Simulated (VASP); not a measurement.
# TlF (I4/mmm) in VASP: a series of runs, part 2 of 2

VASP 6.6.1. Earlier steps stand in the parts before.

## (3) Single point, PBE

INCAR reads:

```
SYSTEM = TlF
PREC = Accurate
ENCUT = 450
EDIFF = 1E-6
ISMEAR = 0
SIGMA = 0.02
LREAL = .FALSE.
LASPH = .TRUE.
NELM = 60
ALGO = Normal
ISIF = 2
LWAVE = .FALSE.
LCHARG = .FALSE.
GGA = PE
NBANDS = 18
```

KPOINTS reads:

```
regular mesh
0
G
  6 6 6
  0 0 0
```

POSCAR reads:

```
TlF
1.0
   -1.9020000000      1.9020000000      3.0600000000
    1.9020000000     -1.9020000000      3.0600000000
    1.9020000000      1.9020000000     -3.0600000000
Tl F
1 1
Direct
    0.0000000000      0.0000000000      0.0000000000
    0.5000000000      0.5000000000      0.0000000000
```

Potentials or basis: VASP PAW PBE potentials, release 64 (Tl_d_GW, F_GW).

The run is started by

```
$ cat potpaw_PBE.64/Tl_d_GW/POTCAR potpaw_PBE.64/F_GW/POTCAR > POTCAR
$ mpirun -np 1 vasp_std > vasp.out
```

OUTCAR:

```text
SYSTEM = TlF
   PREC = Accurate
   ENCUT = 450
   EDIFF = 1E-6
   ISMEAR = 0
   LREAL = .FALSE.
   LASPH = .TRUE.
   NELM = 60
   ISIF = 2
   GGA = PE

 ion  position               nearest neighbor table
   1  0.000  0.000  0.000-
   2  0.500  0.500  0.000-

  LATTYP: Found a body centered tetragonal cell.
 ALAT       =     3.8040000000
 C/A-ratio  =     1.6088328076

  Lattice vectors:

 A1 = (  -1.9020000000,   1.9020000000,   3.0600000000)
 A2 = (   1.9020000000,  -1.9020000000,   3.0600000000)
 A3 = (   1.9020000000,   1.9020000000,  -3.0600000000)

Analysis of symmetry for initial positions (statically):
=====================================================================
 Subroutine PRICEL returns:
 Original cell was already a primitive cell.

 Routine SETGRP: Setting up the symmetry group for a
 body centered tetragonal supercell.

 Subroutine GETGRP returns: Found 16 space group operations
 (whereof 16 operations were pure point group operations)
 out of a pool of 16 trial point group operations.

The static configuration has the point symmetry D_4h.

Analysis of symmetry for dynamics (positions and initial velocities):
=====================================================================
 Subroutine PRICEL returns:
 Original cell was already a primitive cell.

 Routine SETGRP: Setting up the symmetry group for a
 body centered tetragonal supercell.

 Subroutine GETGRP returns: Found 16 space group operations
 (whereof 16 operations were pure point group operations)
 out of a pool of 16 trial point group operations.

The dynamic configuration has the point symmetry D_4h.

 Subroutine INISYM returns: Found 16 space group operations
 (whereof 16 operations are pure point group operations),
 and found     1 'primitive' translations

----------------------------------------------------------------------------------------

                                     Primitive cell

  volume of cell :      44.2795

  direct lattice vectors                    reciprocal lattice vectors
    -1.902000000  1.902000000  3.060000000     0.000000000  0.262881178  0.163398693
     1.902000000 -1.902000000  3.060000000     0.262881178  0.000000000  0.163398693
     1.902000000  1.902000000 -3.060000000     0.262881178  0.262881178  0.000000000

  length of vectors
     4.074163472  4.074163472  4.074163472     0.309524872  0.309524872  0.371770127

  position of ions in fractional coordinates (direct lattice)
     0.000000000  0.000000000  0.000000000
     0.500000000  0.500000000  0.000000000

  ion indices of the primitive-cell ions
   primitive index   ion index
                 1           1
                 2           2

----------------------------------------------------------------------------------------

 KPOINTS: regular mesh

Automatic generation of k-mesh.
 Grid dimensions read from file:
 generate k-points for:    6    6    6

 Generating k-lattice:

  Cartesian coordinates                     Fractional coordinates (reciprocal lattice)
     0.000000000  0.043813530  0.027233115     0.166666667  0.000000000  0.000000000
     0.043813530  0.000000000  0.027233115     0.000000000  0.166666667  0.000000000
     0.043813530  0.043813530  0.000000000     0.000000000  0.000000000  0.166666667

  Length of vectors
     0.051587479  0.051587479  0.061961688

  Shift w.r.t. Gamma in fractional coordinates (k-lattice)
     0.000000000  0.000000000  0.000000000

 Subroutine IBZKPT returns following result:
 ===========================================

 Found     30 irreducible k-points:

 Following reciprocal coordinates:
            Coordinates               Weight
  0.000000  0.000000  0.000000      1.000000
  0.166667  0.000000  0.000000      8.000000
  0.333333  0.000000 -0.000000      8.000000
  0.500000  0.000000  0.000000      4.000000
  0.166667  0.166667  0.000000      8.000000
  0.333333  0.166667  0.000000     16.000000
[... 16 lines left out ...]
 -0.333333 -0.333333  0.166667      8.000000
 -0.166667 -0.333333  0.166667      8.000000
 [... further k-points ...]
   k-points           NKPTS =     30   k-points in BZ     NKDIM =     30   number of bands    NBANDS=     18
   number of dos      NEDOS =    301   number of ions     NIONS =      2
   total plane-waves  NPLWV =  21952
   dimension x,y,z NGX =    28 NGY =   28 NGZ =   28
   dimension x,y,z NGXF=    56 NGYF=   56 NGZF=   56
   ions per type =               1   1
   NGX,Y,Z   is equivalent  to a cutoff of  11.43, 11.43, 11.43 a.u.
   NGXF,Y,Z  is equivalent  to a cutoff of  22.85, 22.85, 22.85 a.u.
 SYSTEM =  TlF
   PREC   = accura    normal or accurate (medium, high low for compatibility)
   ISTART =      0    job   : 0-new  1-cont  2-samecut
   ICHARG =      2    charge: 1-file 2-atom 10-const
   ISPIN  =      1    spin polarized calculation?
   LNONCOLLINEAR =      F non collinear calculations
   LSORBIT =      F    spin-orbit coupling
   LASPH  =      T    aspherical Exc in radial PAW
   ENCUT  =  450.0 eV  33.07 Ry    5.75 a.u.   7.05  7.05  7.05*2*pi/ulx,y,z
   NELM   =     60;   NELMIN=  2; NELMDL= -5     # of ELM steps
   EDIFF  = 0.1E-05   stopping-criterion for ELM
   LREAL  =      F    real-space projection
[... 7 lines left out ...]
   TEBEG  =    0.0;   TEEND  =   0.0 temperature during run
   PSTRESS=    0.0 pullay stress
   NELECT =      22.0000    total number of electrons
   NUPDOWN=      -1.0000    fix difference up-down
   EMIN   =  10.00;   EMAX   =-10.00  energy-range for DOS
   EFERMI =   0.00;   METHOD = LEGACY
   ISMEAR =     0;   SIGMA  =   0.02  broadening in eV -4-tet -1-fermi 0-gaus
   EFERMI_NEDOS =   21; number of points for ismear=-14 and -15
   IALGO  =     38    algorithm
   IMIX   =      4    mixing-type and parameters
     AMIX     =   0.40;   BMIX     =  1.00
     AMIX_MAG =   1.60;   BMIX_MAG =  1.00
  volume/ion in A,a.u.               =      22.14       149.41
  Fermi-wavevector in a.u.,A,eV,Ry     =   1.296627  2.450269 22.874664  1.681240
  Thomas-Fermi vector in A             =   2.428071
   LORBIT       =      0    0 simple, 1 ext, 2 COOP (PROOUT), +10 PAW based schemes
   GGA     = PE    functional components
   LHFCALC =     F    Hartree Fock is set to
   AEXX    =    0.0000 exact exchange contribution
   IVDW    =     0    specifies the selected vdW correction
   LEPSILON=     F    determine dielectric tensor
   LRPA    =     F    only Hartree local field effects (RPA)
 non-spin polarized calculation
 Gauss-broadening in eV      SIGMA  =   0.02
  energy-cutoff  :      450.00
  volume of cell :       44.28
 maximum number of plane-waves:       975
   NGX = 15   NGY = 15   NGZ = 15

 number of electron      21.9999985 magnetization

 Free energy of the ion-electron system (eV)
  ---------------------------------------------------
  ext. energy  EPLUGINS =         0.00000000
  ---------------------------------------------------
  free energy    TOTEN  =        -7.40735006 eV

  energy without entropy =       -7.40735006  energy(sigma->0) =       -7.40735006

 E-fermi :   0.5225     XC(G=0):  -9.2097

 val. band max:        0.2978329480   @ k =   0.5000   0.0000   0.0000
 cond. band min:       2.3541831591   @ k =   0.5000   0.0000   0.0000
 fundamental gap:      2.0563502111
 Fermi energy:         0.5225216457

 k-point     1 :       0.0000    0.0000    0.0000
  band No.  band energies     occupation
      1    -124.5079      2.00000
      2     -20.7857      2.00000
      3      -9.2476      2.00000
      4      -9.2013      2.00000
      5      -9.2013      2.00000
      6      -9.1798      2.00000
[... 10 lines left out ...]
     17      13.3450      0.00000
     18      13.6026      0.00000

 k-point     2 :       0.1667    0.0000    0.0000
  band No.  band energies     occupation
      1    -124.5080      2.00000
      2     -20.7691      2.00000
      3      -9.2357      2.00000
      4      -9.2177      2.00000
      5      -9.1847      2.00000
      6      -9.1635      2.00000
[... 10 lines left out ...]
     17      14.2487      0.00000
     18      14.4227      0.00000
[... 442 lines left out ...]
 k-point    24 :      -0.1667   -0.3333    0.1667
  band No.  band energies     occupation
      1    -124.5081      2.00000
      2     -20.7512      2.00000
      3      -9.2575      2.00000
      4      -9.2119      2.00000
      5      -9.1427      2.00000
      6      -9.1303      2.00000
[... 10 lines left out ...]
     17      15.8574      0.00000
     18      16.7202      0.00000

 [... further k-points ...]
[... 5 lines left out ...]
  --------------------------------------------------------------------------------------
  -------------------------------------------------------------------------------------
  Total       -0.6714208     -0.6714208     -1.8948890      0.0000000     -0.0000000      0.0000000
  in kB      -24.2942178    -24.2942178    -68.5633326      0.0000000     -0.0000000      0.0000000
  external PRESSURE =     -39.0505894 kB  Pullay stress =       0.0000000 kB

 VOLUME and BASIS-vectors are now :
 -----------------------------------------------------------------------------
  energy-cutoff  :      450.00
  volume of cell :       44.28
      direct lattice vectors                 reciprocal lattice vectors
    -1.902000000  1.902000000  3.060000000     0.000000000  0.262881178  0.163398693
     1.902000000 -1.902000000  3.060000000     0.262881178  0.000000000  0.163398693
     1.902000000  1.902000000 -3.060000000     0.262881178  0.262881178  0.000000000

 POSITION                                       TOTAL-FORCE (eV/Angst)
 -----------------------------------------------------------------------------------
      0.00000      0.00000      0.00000        -0.000000     -0.000000      0.000000
      0.00000      0.00000      3.06000         0.000000      0.000000     -0.000000
 -----------------------------------------------------------------------------------
    total drift:                                0.000000     -0.000000      0.000000

  FREE ENERGIE OF THE ION-ELECTRON SYSTEM (eV)
  ---------------------------------------------------
  free  energy   TOTEN  =        -7.4073500628 eV

  energy  without entropy=       -7.4073500628  energy(sigma->0) =       -7.40735006
```

OSZICAR:

```text
N       E                     dE             d eps       ncg     rms          rms(c)
DAV:   1     0.188011373828E+03    0.18801E+03   -0.10486E+04  1328   0.153E+03
DAV:   2     0.258832891885E+01   -0.18542E+03   -0.17544E+03  1440   0.428E+02
DAV:   3    -0.854451675107E+01   -0.11133E+02   -0.11070E+02  1598   0.104E+02
DAV:   4    -0.867003536615E+01   -0.12552E+00   -0.12542E+00  1518   0.101E+01
DAV:   5    -0.867340824590E+01   -0.33729E-02   -0.33728E-02  1706   0.143E+00    0.590E+00
DAV:   6    -0.747662095571E+01    0.11968E+01   -0.62035E+00  1624   0.256E+01    0.263E+00
DAV:   7    -0.743108666029E+01    0.45534E-01   -0.23709E-01  1244   0.383E+00    0.128E+00
DAV:   8    -0.740737219879E+01    0.23714E-01   -0.88601E-02  1424   0.335E+00    0.319E-01
DAV:   9    -0.740680033812E+01    0.57186E-03   -0.53598E-03  1246   0.563E-01    0.109E-01
DAV:  10    -0.740735381984E+01   -0.55348E-03   -0.14329E-03  1218   0.373E-01    0.278E-02
DAV:  11    -0.740735046648E+01    0.33534E-05   -0.19350E-04  1528   0.126E-01    0.881E-03
DAV:  12    -0.740735014359E+01    0.32289E-06   -0.34652E-05  1518   0.467E-02    0.639E-03
DAV:  13    -0.740735006276E+01    0.80835E-07   -0.71310E-06  1348   0.197E-02
   1 F= -.74073501E+01 E0= -.74073501E+01  d E =-.321112E-58
```

It took 38 s on 1 thread of AMD EPYC 7R43 (Zen 3), shared host; peak memory 0.14 GiB.

The run converged, but a check on its numbers failed (symmetry, net force, bounds or a known fault of this set-up), so they aren't taken as properties of the crystal.

Caveat: the cutoff lies under the usual one of these potentials, so the numbers hold a large basis-set error; spin-orbit coupling is left out, which as a rule narrows the gap of such compounds by several tenths of an eV.

## (4) Single point, PBE

INCAR reads:

```
SYSTEM = TlF
PREC = Accurate
ENCUT = 520
EDIFF = 1E-6
ISMEAR = 0
SIGMA = 0.03
LREAL = .FALSE.
LASPH = .TRUE.
NELM = 80
ALGO = Normal
ISIF = 2
LWAVE = .FALSE.
LCHARG = .FALSE.
GGA = PE
```

KPOINTS reads:

```
regular mesh
0
G
  4 4 4
  0 0 0
```

POSCAR is that of step 3.

Potentials or basis: VASP PAW PBE potentials, release 64 (Tl_d, F).

The run is started by

```
$ cat potpaw_PBE.64/Tl_d/POTCAR potpaw_PBE.64/F/POTCAR > POTCAR
$ mpirun -np 1 vasp_std > vasp.out
```

Wall time 13 s (1 thread of Intel Xeon Platinum 8259CL at 2.50GHz (Skylake/Cascade Lake), shared host); peak memory 0.16 GiB.

It converged, with:

```
Free energy            : -7.3914 eV
Pressure               : 2.4 GPa
Band gap on the k mesh : 2.04 eV, direct
```

Stress tensor (GPa, compression positive):
```
 3.91  0.00  0.00
 0.00  3.91  0.00
 0.00  0.00 -0.57
```

Levels at points of the mesh, in eV from the valence-band top:
```
           k point  band 7  band 8  band 9  band 10  band 11  band 12  band 13  band 14
(0.00, 0.00, 0.00)   -4.88   -2.68   -2.68    -2.41     8.58    10.20    10.20    12.32
(0.50, 0.00, 0.00)   -5.12   -2.36   -2.25     0.00     2.04     6.61     8.08    11.05
(0.50, 0.50, 0.00)   -3.67   -3.17   -2.66    -2.39     4.32     6.33     6.97     8.64
(0.50, 0.50, 0.50)   -3.48   -2.88   -2.88    -2.88     3.18     7.80     7.80     9.64
```

Caveat: the k mesh is coarse (spacing up to 0.58 Å⁻¹), so the values aren't converged; spin-orbit coupling is left out, which as a rule narrows the gap of such compounds by several tenths of an eV.

## (5) For comparison

An earlier run on the cell as given: functional PBE; potentials or basis VASP PAW PBE potentials, release 64 (Tl_d, F); cutoff 520 eV; k mesh 10 × 10 × 10; occupations fermi-dirac, width 0.05 eV; no spin polarisation.

- Pressure: 2.3 GPa
- Band gap on the k mesh: 2.04 eV, direct

## (6) Overview

```tsv
potentials or basis	k mesh	cutoff (eV)	smearing	mesh quality	gap on the mesh (eV)	pressure (GPa)
VASP PAW PBE potentials, release 64 (Tl_d_GW, F_GW)	5 × 5 × 5	500	gaussian 0.02 eV	coarse	3.00	-
VASP PAW PBE potentials, release 64 (Tl_d, F)	4 × 4 × 4	520	gaussian 0.03 eV	coarse	2.04	2.4
VASP PAW PBE potentials, release 64 (Tl_d, F)	10 × 10 × 10	520	fermi-dirac 0.05 eV	not flagged	2.04	2.3
```

Alike in all rows: task single point; level PBE; no spin polarisation; cell as given.

Caveats: some runs use coarse meshes; spin-orbit coupling is left out, which as a rule narrows the gap of such compounds by several tenths of an eV; the cutoff is under 1.25 times the usual one of these potentials, so pressure, stress and relaxed cells hold a basis-set (Pulay) error (some runs); an odd mesh through Γ misses points on the zone boundary, where band edges often lie (some runs).

Absolute energies hang on the potentials; compare differences alone.
